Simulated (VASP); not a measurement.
# SrVO3: a series over U, part 2 of 2

What does DFT+U do to SrVO3? The start is a cell from a database of measured crystal structures.

VASP 6.6.1, plane waves and PAW; the level of theory is named at each step.

Still holding for the runs below: The cell holds one magnetic atom, so no antiferromagnetic order fits into it. The k-mesh is coarse for a metal.

So far, largest spin moment in the PAW sphere (μB): step 2 (series over U, U 0, J 0, PBEsol) 0.702; step 3 (series over U, U 4, J 0, PBEsol, DFT+U) 1.13.

## (4) Series over U, U 4, J 0.9

Level of this step: PBEsol, DFT+U (V d 4 eV), spin-polarised from a ferromagnetic start (one magnetic atom a cell); plane waves and PAW (Sr_sv, V_sv, O) (VASP).

INCAR reads:

```
SYSTEM = SrVO3
PREC = Accurate
ENCUT = 480
EDIFF = 1E-06
NELM = 150
ISMEAR = 0
SIGMA = 0.05
LREAL = .FALSE.
ALGO = Normal
GGA = PS
NBANDS = 29
ISPIN = 2
MAGMOM = 0 2 0 0 0
LDAU = .TRUE.
LDAUTYPE = 1
LDAUL = -1 2 -1
LDAUU = 0 4 0
LDAUJ = 0 0.9 0
LDAUPRINT = 1
LASPH = .TRUE.
LMAXMIX = 4
LORBIT = 11
LWAVE = .FALSE.
LCHARG = .FALSE.
AMIX = 0.2
BMIX = 1E-04
AMIX_MAG = 0.8
BMIX_MAG = 1E-04
NEDOS = 1200
```

POSCAR reads:

```
SrVO3
1.0
    3.8408994000      0.0000000000      0.0000000000
    0.0000000000      3.8408994000      0.0000000000
    0.0000000000      0.0000000000      3.8408994000
Sr V O
1 1 3
Direct
    0.5000000000      0.5000000000      0.5000000000
    0.0000000000      0.0000000000      0.0000000000
    0.5000000000      0.0000000000      0.0000000000
    0.0000000000      0.5000000000      0.0000000000
    0.0000000000      0.0000000000      0.5000000000
```

KPOINTS reads:

```
Automatic mesh
0
Gamma
5 5 5
0 0 0
```

PAW data sets: Sr_sv, V_sv and O (PBE family, release 64).

On the command line:

```bash
$ mpirun -np 1 vasp_std
```

Output:

```text
[... set-up lines as in an earlier step ...]
 entering main loop
       N       E                     dE             d eps       ncg     rms          rms(c)
DAV:   1     0.371976170048E+03    0.37198E+03   -0.20688E+04  1160   0.137E+03
DAV:   2    -0.245215796496E+02   -0.39650E+03   -0.38399E+03  1343   0.405E+02
DAV:   3    -0.476173848306E+02   -0.23096E+02   -0.22907E+02  1429   0.101E+02
DAV:   4    -0.484247862349E+02   -0.80740E+00   -0.80525E+00  1889   0.135E+01
[...]
DAV:  16    -0.383608288504E+02   -0.26904E-05   -0.10173E-05  1442   0.206E-02    0.263E-02
DAV:  17    -0.383608276294E+02    0.12210E-05   -0.24144E-06  1051   0.110E-02    0.673E-03
DAV:  18    -0.383608274139E+02    0.21545E-06   -0.85236E-07   794   0.834E-03
   1 F= -.38360827E+02 E0= -.38359135E+02  d E =-.338566E-02  mag=     1.0000
```

Wall time 45 s (1 MPI rank of AMD EPYC 7R43, shared host); peak memory 0.15 GiB.

Parts of OUTCAR (step 4):

```text
  Total        0.1767754      0.1767754      0.1767754      0.0000000      0.0000000     -0.0000000
  in kB        4.9984304      4.9984304      4.9984304      0.0000000      0.0000000     -0.0000000
  external PRESSURE =       4.9984304 kB  Pullay stress =       0.0000000 kB

 POSITION                                       TOTAL-FORCE (eV/Angst)
 -----------------------------------------------------------------------------------
      1.92045      1.92045      1.92045         0.000000      0.000000      0.000000
      0.00000      0.00000      0.00000         0.000000      0.000000      0.000000
      1.92045      0.00000      0.00000         0.000000      0.000000      0.000000
      0.00000      1.92045      0.00000         0.000000      0.000000      0.000000
      0.00000      0.00000      1.92045         0.000000      0.000000      0.000000
 -----------------------------------------------------------------------------------
    total drift:                               -0.000000      0.000000     -0.000000

  FREE ENERGIE OF THE ION-ELECTRON SYSTEM (eV)
  ---------------------------------------------------
  free  energy   TOTEN  =       -38.3608274139 eV

  energy  without entropy=      -38.3574417584  energy(sigma->0) =      -38.35913459

 magnetization (x)
# of ion       s       p       d       tot
------------------------------------------
    1       -0.000  -0.002   0.002  -0.000
    2        0.008   0.011   1.066   1.085
    3       -0.002  -0.047   0.000  -0.048
    4       -0.002  -0.047   0.000  -0.048
    5       -0.002  -0.047   0.000  -0.048
--------------------------------------------------
tot          0.003  -0.132   1.068   0.939

[... 2 parts as in an earlier step ...]

[... 1 further part left out ...]
[key lines of the parts left out:]
E-fermi :   5.7290
```

Energy at zero smearing: -38.35913 eV.

The run ends at a pressure of 0.50 GPa.

## (5) Series over U, U 5, J 0

This step: PBEsol, DFT+U (V d 5 eV), spin-polarised from a ferromagnetic start (one magnetic atom a cell); plane waves and PAW (Sr_sv, V_sv, O) (VASP 6.6.1).

Changes to INCAR since step 4:

```diff
@@ -14,6 +14,6 @@
 LDAU = .TRUE.
-LDAUTYPE = 1
+LDAUTYPE = 2
 LDAUL = -1 2 -1
-LDAUU = 0 4 0
-LDAUJ = 0 0.9 0
+LDAUU = 0 5 0
+LDAUJ = 0 0 0
 LDAUPRINT = 1
```

POSCAR is that of step 4.

KPOINTS is that of step 4.

On the command line:

```bash
$ mpirun -np 1 vasp_std
```

Output:

```text
[... set-up lines as in an earlier step ...]
 entering main loop
       N       E                     dE             d eps       ncg     rms          rms(c)
DAV:   1     0.374265418660E+03    0.37427E+03   -0.20675E+04  1160   0.137E+03
DAV:   2    -0.238332784808E+02   -0.39810E+03   -0.38642E+03  1378   0.406E+02
DAV:   3    -0.461459689203E+02   -0.22313E+02   -0.22161E+02  1455   0.995E+01
DAV:   4    -0.469258989327E+02   -0.77993E+00   -0.77752E+00  1868   0.132E+01
[...]
DAV:  15    -0.365403738960E+02    0.18560E-04   -0.92656E-05  1633   0.605E-02    0.341E-02
DAV:  16    -0.365403772034E+02   -0.33074E-05   -0.72999E-06  1324   0.193E-02    0.146E-02
DAV:  17    -0.365403772830E+02   -0.79598E-07   -0.67096E-06  1229   0.168E-02
   1 F= -.36540377E+02 E0= -.36538671E+02  d E =-.341312E-02  mag=     1.0000
```

It took 44 s on 1 MPI rank; peak memory 0.15 GiB.

From OUTCAR (step 5):

```text
  Total        0.8813191      0.8813191      0.8813191      0.0000000     -0.0000000      0.0000000
  in kB       24.9198232     24.9198232     24.9198232      0.0000000     -0.0000000      0.0000000
  external PRESSURE =      24.9198232 kB  Pullay stress =       0.0000000 kB

  FREE ENERGIE OF THE ION-ELECTRON SYSTEM (eV)
  ---------------------------------------------------
  free  energy   TOTEN  =       -36.5403772830 eV

  energy  without entropy=      -36.5369641610  energy(sigma->0) =      -36.53867072

 magnetization (x)
# of ion       s       p       d       tot
------------------------------------------
    1       -0.001  -0.003   0.002  -0.001
    2        0.009   0.012   1.158   1.179
    3       -0.003  -0.073   0.000  -0.075
    4       -0.003  -0.073   0.000  -0.075
    5       -0.003  -0.073   0.000  -0.075
--------------------------------------------------
tot          0.001  -0.209   1.160   0.952

[... 3 parts as in an earlier step ...]

[... 1 further part left out ...]
[key lines of the parts left out:]
E-fermi :   5.6747
```

Spin moment in the PAW sphere by atom:

```csv
atom,spin moment in the PAW sphere (μB)
Sr1,0.00
V2,1.18
O3,-0.07
O4,-0.07
O5,-0.07
```

Energy at zero smearing: -36.53867 eV.

The run ends at a pressure of 2.49 GPa.

## (6) Series over U, U 8, J 0

This step: PBEsol, DFT+U (V d 8 eV), spin-polarised from a ferromagnetic start (one magnetic atom a cell); plane waves and PAW (Sr_sv, V_sv, O) (VASP 6.6.1).

Changes to INCAR since step 5:

```diff
@@ -16,3 +16,3 @@
 LDAUL = -1 2 -1
-LDAUU = 0 5 0
+LDAUU = 0 8 0
 LDAUJ = 0 0 0
```

POSCAR is that of step 5.

KPOINTS is that of step 5.

On the command line:

```bash
$ mpirun -np 1 vasp_std
```

Output:

```text
[... set-up lines as in an earlier step ...]
 entering main loop
       N       E                     dE             d eps       ncg     rms          rms(c)
DAV:   1     0.377764352760E+03    0.37776E+03   -0.20655E+04  1160   0.137E+03
DAV:   2    -0.216811454078E+02   -0.39945E+03   -0.38868E+03  1399   0.406E+02
DAV:   3    -0.438016910589E+02   -0.22121E+02   -0.21965E+02  1452   0.993E+01
DAV:   4    -0.445875036249E+02   -0.78581E+00   -0.78293E+00  1866   0.133E+01
[...]
DAV:  16    -0.338366560771E+02    0.37596E-05   -0.10666E-04  1382   0.964E-02    0.247E-02
DAV:  17    -0.338366510385E+02    0.50386E-05   -0.22896E-05  1532   0.476E-02    0.767E-03
DAV:  18    -0.338366509466E+02    0.91910E-07   -0.14839E-06   912   0.814E-03
   1 F= -.33836651E+02 E0= -.33834906E+02  d E =-.348985E-02  mag=     1.0000
```

It took 49 s on 1 MPI rank; peak memory 0.15 GiB.

OUTCAR, selected parts (step 6):

```text
  Total        2.2340202      2.2340202      2.2340202      0.0000000      0.0000000      0.0000000
  in kB       63.1682544     63.1682544     63.1682544      0.0000000      0.0000000      0.0000000
  external PRESSURE =      63.1682544 kB  Pullay stress =       0.0000000 kB

  FREE ENERGIE OF THE ION-ELECTRON SYSTEM (eV)
  ---------------------------------------------------
  free  energy   TOTEN  =       -33.8366509466 eV

  energy  without entropy=      -33.8331610987  energy(sigma->0) =      -33.83490602

 magnetization (x)
# of ion       s       p       d       tot
------------------------------------------
    1       -0.001  -0.004   0.000  -0.004
    2        0.011   0.014   1.301   1.326
    3       -0.004  -0.112   0.000  -0.115
    4       -0.004  -0.112   0.000  -0.115
    5       -0.004  -0.112   0.000  -0.115
--------------------------------------------------
tot         -0.000  -0.325   1.301   0.975

[... 3 parts as in an earlier step ...]

[... 1 further part left out ...]
[key lines of the parts left out:]
E-fermi :   5.4336
```

Spin moment in the PAW sphere by atom:

| atom | spin moment in the PAW sphere (μB) |
| --- | --- |
| Sr1 | 0.00 |
| V2 | 1.33 |
| O3 | -0.12 |
| O4 | -0.12 |
| O5 | -0.12 |

Energy at zero smearing: -33.83491 eV.

The run ends at a pressure of 6.32 GPa.

## (7) Summary

This step: DFT+U series, PBEsol; plane waves and PAW (VASP 6.6.1).

Derived from the runs above.

Energies at different U are not comparable. U series, by row:

```csv
U (eV),J (eV),LDAUTYPE,start,energy (eV/atom),mean moment (μB),gap on the mesh (eV),pressure (GPa)
0,0,-,fm,-8.267,0.702,0,-3.438
4,0,2,fm,-7.493,1.13,0,1.354
4,0.9,1,fm,-7.672,1.085,0,0.4998
5,0,2,fm,-7.308,1.179,0,2.492
8,0,2,fm,-6.767,1.326,0,6.317
```

## (8) Results

| Quantity | Value |
| --- | --- |
| U = 0 eV, J = 0 eV, fm start | mean size of the moments 0.70 μB |
| U = 4 eV, J = 0 eV, fm start | mean size of the moments 1.13 μB |
| U = 4 eV, J = 0.9 eV, fm start | mean size of the moments 1.08 μB |
| U = 5 eV, J = 0 eV, fm start | mean size of the moments 1.18 μB |
| U = 8 eV, J = 0 eV, fm start | mean size of the moments 1.33 μB |

What this shows: For the ferromagnetic start without J, from U = 0 to 8 eV the mean moment goes from 0.70 to 1.33 μB, the cell stays metallic, and the pressure goes from -3.4 to 6.3 GPa. The run without U also lacks LASPH, so its row differs in more than U. A jump between neighbouring rows can also mean that the runs ended in different spin or orbital states. U acts inside the PAW spheres, so the same number means something else in a code with other projectors.

[Lines on the potential files, build, host, timing and source positions are cut from VASP's logs without a mark.]

[Logs are printed without paths, hosts, clocks, repeated set-up lines and the standing remarks that a program may print on its own settings, such as how far it seeks lower states.]

[Hosts, paths, dates, database ids (printed as entryN), source tags and the programs' standing remarks are cut or masked in the printed files.]

[In band tables of VASP the shares of atoms and orbitals are scaled to a sum of 1 inside the atoms' spheres.]

[Runs that stopped without an error message from VASP are left out.]
